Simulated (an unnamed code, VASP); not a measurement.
## InP: VASP beside the unnamed code

One calculation is typed for both programs; each brings its own data sets. How far apart do they land? The cell is taken from a series of runs on this material, whose earlier steps may have relaxed, scaled, displaced or heated it; both programs get it as it stands.

Program: the unnamed code. Level of theory: plane waves, with VASP 6.6.1 beside it; PBE. Results are calculated unless marked as measured.

## Step 1: The starting structure

Symmetry: Imm2, No. 44, orthorhombic system. Conventional cell: a = 4.213 Å, b = 4.298 Å, c = 5.898 Å, α = 90.00°, β = 90.00°, γ = 90.00°. Nearest to P lie 4 In at 2.58 to 2.60 Å. In has 4 P at 2.58 to 2.60 Å nearest. Farther neighbours are not listed.

Structure file:

```cif
data_structure
_symmetry_space_group_name_H-M 'Imm2'
_symmetry_Int_Tables_number 44
_cell_length_a 4.2133
_cell_length_b 4.2984
_cell_length_c 5.8980
_cell_angle_alpha 90.000
_cell_angle_beta 90.000
_cell_angle_gamma 90.000
_cell_volume 106.82
loop_
_atom_site_label
_atom_site_type_symbol
_atom_site_symmetry_multiplicity
_atom_site_Wyckoff_symbol
_atom_site_fract_x
_atom_site_fract_y
_atom_site_fract_z
_atom_site_occupancy
P1 P 2 b 0.50000 0.00000 0.74842 1
In1 In 2 a 0.00000 0.00000 0.00158 1
```

## Step 2: VASP: zone-centre phonons, PBE

Second derivatives magnify differences that forces hide, and they need a tight electronic threshold.

Lines of VASP's logs that name or quote its potential files are left out.

INCAR reads:

```
SYSTEM = InP
PREC = Accurate
ENCUT = 500
EDIFF = 1E-08
NELM = 120
ISMEAR = 0
SIGMA = 0.01
LREAL = .FALSE.
ALGO = Normal
GGA = PE
NBANDS = 15
LORBIT = 11
LWAVE = .FALSE.
LCHARG = .FALSE.
ISIF = 2
IBRION = 8
LASPH = .TRUE.
GGA_COMPAT = .FALSE.
EFERMI = MIDGAP
KPAR = 2
```

POSCAR reads:

```
InP
1.0
    0.0301160090      3.0093410305      2.9489910768
    3.0093410305      0.0301160090      2.9489910768
    3.0394570395      3.0394570395     -0.0000000001
P In
1 1
Direct
    0.7515806879      0.7515806879      0.7484193121
    0.9984193121      0.9984193121      0.0015806879
```

KPOINTS reads:

```
Automatic mesh
0
Gamma
20 20 20
0 0 0
```

Potentials, in the order of the species: P and In_d (PBE family, release 64).

On the command line:

```console
> mpirun -np 2 vasp_std
```

Numbers of over 12 decimals in the logs are rounded to 6 here.

The log of the run:

```text
[banner, memory and clock lines left out]
running    2 mpi-ranks, on    1 nodes
 distrk:  each k-point on    1 cores,    2 groups
 distr:  one band on    1 cores,    1 groups

 POSCAR found type information on POSCAR P In
 POSCAR found :  2 types and       2 ions
 LDA part: xc-table for (Slater+PW92), standard interpolation
 POSCAR, INCAR and KPOINTS ok, starting setup
 FFT: planning ... GRIDC
 FFT: planning ... GRID_SOFT
 FFT: planning ... GRID
 WAVECAR not read
 entering main loop
       N       E                     dE             d eps       ncg     rms          rms(c)
DAV:   1     0.111631836839E+03    0.11163E+03   -0.82493E+03 35185   0.127E+03
DAV:   2    -0.102974671135E+01   -0.11266E+03   -0.10825E+03 37969   0.303E+02
DAV:   3    -0.858721137349E+01   -0.75575E+01   -0.75119E+01 45459   0.791E+01
DAV:   4    -0.879064953712E+01   -0.20344E+00   -0.20336E+00 44190   0.144E+01
DAV:   5    -0.880071225806E+01   -0.10063E-01   -0.10062E-01 53840   0.271E+00    0.518E+00
DAV:   6    -0.842447745268E+01    0.37623E+00   -0.64802E-01 55563   0.129E+01    0.314E+00
DAV:   7    -0.840178606633E+01    0.22691E-01   -0.15401E-01 49210   0.303E+00    0.120E+00
DAV:   8    -0.840238514894E+01   -0.59908E-03   -0.13625E-02 45195   0.145E+00    0.282E-01
DAV:   9    -0.840308979573E+01   -0.70465E-03   -0.15716E-03 45265   0.479E-01    0.161E-01
DAV:  10    -0.840319746114E+01   -0.10767E-03   -0.19690E-04 55056   0.133E-01    0.108E-01
DAV:  11    -0.840326820649E+01   -0.70745E-04   -0.72960E-05 41854   0.654E-02    0.176E-02
DAV:  12    -0.840327226809E+01   -0.40616E-05   -0.13849E-05 47783   0.551E-02    0.143E-02
DAV:  13    -0.840327264410E+01   -0.37600E-06   -0.10273E-06 41469   0.692E-03    0.121E-02
DAV:  14    -0.840327296964E+01   -0.32554E-06   -0.41295E-07 41868   0.539E-03    0.278E-03
DAV:  15    -0.840327296652E+01    0.31214E-08   -0.23432E-08 46481   0.139E-03
   1 F= -.84032730E+01 E0= -.84032730E+01  d E =-.890939-125
 Linear response reoptimize wavefunctions to high precision
DAV:   1    -0.840327297227E+01   -0.57494E-08   -0.22681E-09 39533   0.354E-04
DAV:   2    -0.840327297230E+01   -0.32969E-10   -0.26988E-10 28263   0.128E-04
 Linear response DOF=           4
 Linear response progress:
  Degree of freedom:   1/  4
       N       E                     dE             d eps       ncg     rms          rms(c)
RMM:   1    -0.503032759831E-01   -0.50303E-01    0.37492E-02250710   0.170E+00
RMM:   2    -0.482806598470E-01    0.20226E-02   -0.53307E-04194322   0.599E-01    0.140E-01
RMM:   3    -0.488613063192E-01   -0.58065E-03   -0.13392E-03224390   0.253E-01    0.564E-02
RMM:   4    -0.491783295557E-01   -0.31702E-03   -0.17822E-04226266   0.990E-02    0.180E-02
RMM:   5    -0.492228115132E-01   -0.44482E-04   -0.13797E-05234241   0.298E-02    0.112E-02
RMM:   6    -0.492191438586E-01    0.36677E-05   -0.38338E-06223249   0.121E-02    0.367E-03
RMM:   7    -0.492206815207E-01   -0.15377E-05   -0.32758E-07227145   0.469E-03    0.168E-03
RMM:   8    -0.492238550220E-01   -0.31735E-05   -0.15537E-07226362   0.173E-03    0.353E-04
RMM:   9    -0.492235955791E-01    0.25944E-06    0.62007E-08252300   0.623E-04    0.287E-04
RMM:  10    -0.492235904521E-01    0.51270E-08   -0.48996E-08220556   0.251E-04    0.868E-05
 first order change of Fermi-energy   0.79192E-04
 force on displaced ion       1 direction 1 :  -7.024   0.140  -0.000
 Linear response progress:
  Degree of freedom:   2/  4
       N       E                     dE             d eps       ncg     rms          rms(c)
RMM:   1    -0.501650551360E-01   -0.50165E-01    0.36651E-02 72718   0.170E+00
RMM:   2    -0.482148318730E-01    0.19502E-02   -0.68351E-04 57180   0.591E-01    0.137E-01
RMM:   3    -0.487646989049E-01   -0.54987E-03   -0.13076E-03 65439   0.248E-01    0.552E-02
RMM:   4    -0.490690354383E-01   -0.30434E-03   -0.16960E-04 65577   0.959E-02    0.179E-02
RMM:   5    -0.491183793423E-01   -0.49344E-04   -0.13683E-05 67423   0.296E-02    0.108E-02
RMM:   6    -0.491151662514E-01    0.32131E-05   -0.36383E-06 64587   0.117E-02    0.376E-03
RMM:   7    -0.491159909451E-01   -0.82469E-06   -0.36427E-07 65464   0.453E-03    0.155E-03
RMM:   8    -0.491188920944E-01   -0.29011E-05   -0.98115E-08 64199   0.165E-03    0.350E-04
RMM:   9    -0.491187310645E-01    0.16103E-06    0.15326E-07 72724   0.591E-04    0.242E-04
RMM:  10    -0.491187666094E-01   -0.35545E-07   -0.26918E-08 65369   0.237E-04    0.816E-05
RMM:  11    -0.491189009671E-01   -0.13436E-06    0.55273E-08 71518   0.110E-04    0.519E-05
RMM:  12    -0.491189011337E-01   -0.16662E-09    0.11506E-08 75087   0.450E-05    0.520E-05
 first order change of Fermi-energy  -0.35541E-01
 force on displaced ion       1 direction 3 :  -0.000  -0.000  -6.949
 Linear response progress:
  Degree of freedom:   3/  4
       N       E                     dE             d eps       ncg     rms          rms(c)
RMM:   1    -0.232781385212E+00   -0.23278E+00   -0.95883E-02161506   0.493E+00
RMM:   2    -0.235314274525E+00   -0.25329E-02   -0.13358E-02204813   0.104E+00    0.904E-02
RMM:   3    -0.235166252047E+00    0.14802E-03   -0.15855E-03226643   0.322E-01    0.456E-02
RMM:   4    -0.234881670316E+00    0.28458E-03   -0.15706E-04230931   0.112E-01    0.267E-02
RMM:   5    -0.234772114008E+00    0.10956E-03   -0.25510E-05232152   0.418E-02    0.864E-03
RMM:   6    -0.234750024880E+00    0.22089E-04   -0.25390E-06235338   0.149E-02    0.227E-03
RMM:   7    -0.234761553675E+00   -0.11529E-04    0.53092E-07246658   0.438E-03    0.112E-03
RMM:   8    -0.234763450094E+00   -0.18964E-05   -0.88429E-08238874   0.182E-03    0.321E-04
RMM:   9    -0.234763433292E+00    0.16801E-07    0.30036E-07251978   0.806E-04    0.982E-05
RMM:  10    -0.234763167918E+00    0.26537E-06    0.35681E-07252277   0.375E-04    0.530E-05
RMM:  11    -0.234763322761E+00   -0.15484E-06    0.27015E-07250158   0.192E-04    0.248E-05
RMM:  12    -0.234763333741E+00   -0.10980E-07    0.16990E-07260516   0.108E-04    0.149E-05
RMM:  13    -0.234763401362E+00   -0.67621E-07    0.58376E-08232843   0.694E-05    0.149E-05
RMM:  14    -0.234763407854E+00   -0.64921E-08    0.34280E-08264982   0.432E-05    0.102E-06
 first order change of Fermi-energy  -0.93384E-05
 force on displaced ion       2 direction 1 :  -7.010   0.155  -0.000
 Linear response progress:
  Degree of freedom:   4/  4
       N       E                     dE             d eps       ncg     rms          rms(c)
RMM:   1    -0.232646435921E+00   -0.23265E+00   -0.93371E-02 47052   0.494E+00
RMM:   2    -0.235211604893E+00   -0.25652E-02   -0.12959E-02 59440   0.103E+00    0.887E-02
RMM:   3    -0.235057064817E+00    0.15454E-03   -0.15308E-03 66154   0.317E-01    0.445E-02
RMM:   4    -0.234764763432E+00    0.29230E-03   -0.14626E-04 66960   0.109E-01    0.258E-02
RMM:   5    -0.234648981949E+00    0.11578E-03   -0.23016E-05 67436   0.410E-02    0.857E-03
RMM:   6    -0.234625358767E+00    0.23623E-04   -0.27728E-06 67862   0.142E-02    0.226E-03
RMM:   7    -0.234637958284E+00   -0.12600E-04   -0.15102E-07 70362   0.414E-03    0.108E-03
RMM:   8    -0.234639342467E+00   -0.13842E-05    0.14480E-07 68015   0.169E-03    0.314E-04
RMM:   9    -0.234639272941E+00    0.69526E-07    0.27395E-08 72695   0.722E-04    0.116E-04
RMM:  10    -0.234638995790E+00    0.27715E-06    0.24220E-07 71519   0.316E-04    0.655E-05
RMM:  11    -0.234639153947E+00   -0.15816E-06    0.15827E-07 70618   0.166E-04    0.302E-05
RMM:  12    -0.234639159166E+00   -0.52183E-08    0.84499E-08 77042   0.910E-05    0.295E-05
 first order change of Fermi-energy   0.36419E-01
 force on displaced ion       2 direction 3 :  -0.000  -0.000  -6.947
 Linear response finished
```

From OUTCAR (step 2):

```text
ion  position               nearest neighbor table
   1  0.752  0.752  0.748-   2 2.58   2 2.58   2 2.60   2 2.60
   2  0.998  0.998  0.002-   1 2.58   1 2.58   1 2.60   1 2.60

  LATTYP: Found a body centered orthorhombic cell.
 ALAT       =     4.2132604308
 B/A-ratio  =     1.0202173443
 C/A-ratio  =     1.3998617580

 Subroutine GETGRP returns: Found  4 space group operations
 (whereof  4 operations were pure point group operations)

The static configuration has the point symmetry C_2v.

 Found   1166 irreducible k-points:

   k-points           NKPTS =   1166   k-points in BZ     NKDIM =   1166   number of bands    NBANDS=     15

   dimension x,y,z NGX =    32 NGY =   32 NGZ =   32
   dimension x,y,z NGXF=    64 NGYF=   64 NGZF=   64

   ENCUT  =  500.0 eV  36.75 Ry    6.06 a.u.   7.68  7.68  7.84*2*pi/ulx,y,z

   NELECT =      18.0000    total number of electrons

 k-points in reciprocal lattice and weights: Automatic mesh
   0.00000000  0.00000000  0.00000000       0.000
   0.05000000  0.00000000 -0.00000000       0.001
   0.10000000  0.00000000 -0.00000000       0.001
   0.15000000  0.00000000 -0.00000000       0.001
   0.20000000  0.00000000 -0.00000000       0.001
   0.25000000  0.00000000  0.00000000       0.001
   0.30000000  0.00000000 -0.00000000       0.001
   0.35000000  0.00000000  0.00000000       0.001
   0.40000000  0.00000000 -0.00000000       0.001
[...]
0.25000000  0.25000000  0.50000000       0.000
  -0.25000000  0.25000000  0.50000000       0.000

 average (electrostatic) potential at core
       1 -83.3211       2 -96.2123

  Total       -0.2817130     -0.2817130     -0.0173260     -0.2694384      0.0000000      0.0000000
  in kB       -8.4511297     -8.4511297     -0.5197631     -8.0829018      0.0000000      0.0000000
  external PRESSURE =      -5.8073408 kB  Pullay stress =       0.0000000 kB

  energy-cutoff  :      500.00
  volume of cell :       53.41
      direct lattice vectors                 reciprocal lattice vectors
     0.030116009  3.009341030  2.948991077    -0.167828880  0.167828880  0.169549513
     3.009341030  0.030116009  2.948991077     0.167828880 -0.167828880  0.169549513
     3.039457039  3.039457039 -0.000000000     0.164503065  0.164503065 -0.169549513

 POSITION                                       TOTAL-FORCE (eV/Angst)
 -----------------------------------------------------------------------------------
      4.55919      4.55919      4.43281         0.000000      0.000000     -0.001315
      3.03946      3.03946      5.88866         0.000000      0.000000      0.001315
 -----------------------------------------------------------------------------------
    total drift:                               -0.000000     -0.000000     -0.000016

 Eigenvectors and eigenvalues of the dynamical matrix
 ----------------------------------------------------

   1 f  =    8.471840 THz    53.230144 2PiTHz  282.590181 cm-1    35.036701 meV
             X         Y         Z           dx          dy          dz
      4.559186  4.559186  4.432809     0.627497   -0.627497    0.000000
      3.039457  3.039457  5.888659    -0.325957    0.325957   -0.000000

   2 f  =    8.343929 THz    52.426451 2PiTHz  278.323506 cm-1    34.507701 meV
             X         Y         Z           dx          dy          dz
      4.559186  4.559186  4.432809    -0.000000   -0.000000    0.887477
      3.039457  3.039457  5.888659     0.000000    0.000000   -0.460852

   3 f  =    8.301078 THz    52.157210 2PiTHz  276.894148 cm-1    34.330483 meV
             X         Y         Z           dx          dy          dz
      4.559186  4.559186  4.432809    -0.627803   -0.627803   -0.000000
      3.039457  3.039457  5.888659     0.325366    0.325366    0.000000

   4 f/i=    0.000468 THz     0.002940 2PiTHz    0.015608 cm-1     0.001935 meV
             X         Y         Z           dx          dy          dz
      4.559186  4.559186  4.432809     0.325957   -0.325957   -0.000000
      3.039457  3.039457  5.888659     0.627497   -0.627497   -0.000000

   5 f/i=    0.000670 THz     0.004207 2PiTHz    0.022332 cm-1     0.002769 meV
             X         Y         Z           dx          dy          dz
      4.559186  4.559186  4.432809    -0.000000    0.000000   -0.460852
      3.039457  3.039457  5.888659    -0.000000    0.000000   -0.887477

   6 f/i=    0.007351 THz     0.046188 2PiTHz    0.245204 cm-1     0.030401 meV
             X         Y         Z           dx          dy          dz
      4.559186  4.559186  4.432809     0.325366    0.325366   -0.000000
      3.039457  3.039457  5.888659     0.627803    0.627803   -0.000000

 ELASTIC MODULI CONTR FROM IONIC RELAXATION (kBar)
 Direction    XX          YY          ZZ          XY          YZ          ZX
 --------------------------------------------------------------------------------
 XX          -0.5680     -0.5680     -0.8346      9.7024     -0.0000     -0.0000
 YY          -0.5680     -0.5680     -0.8346      9.7024     -0.0000     -0.0000
 ZZ          -0.8346     -0.8346     -1.2264     14.2574      0.0000      0.0000
 XY           9.7024      9.7024     14.2574   -165.7468      0.0000      0.0000
 YZ          -0.0000     -0.0000      0.0000      0.0000   -169.1943     16.5384
 ZX          -0.0000     -0.0000      0.0000      0.0000     16.5384   -156.9042
 --------------------------------------------------------------------------------
```

(Part 1 of 2 ends here.)

[Lines on the potential files, build, host, timing and source positions are cut from VASP's logs without a mark.]

[Logs are printed without paths, hosts, clocks, repeated set-up lines and the standing remarks that a program may print on its own settings, such as how far it seeks lower states.]

[Hosts, paths, dates, database ids (printed as entryN), source tags and the programs' standing remarks are cut or masked in the printed files.]

[VASP runs that did not converge can be left out without a line of their own.]
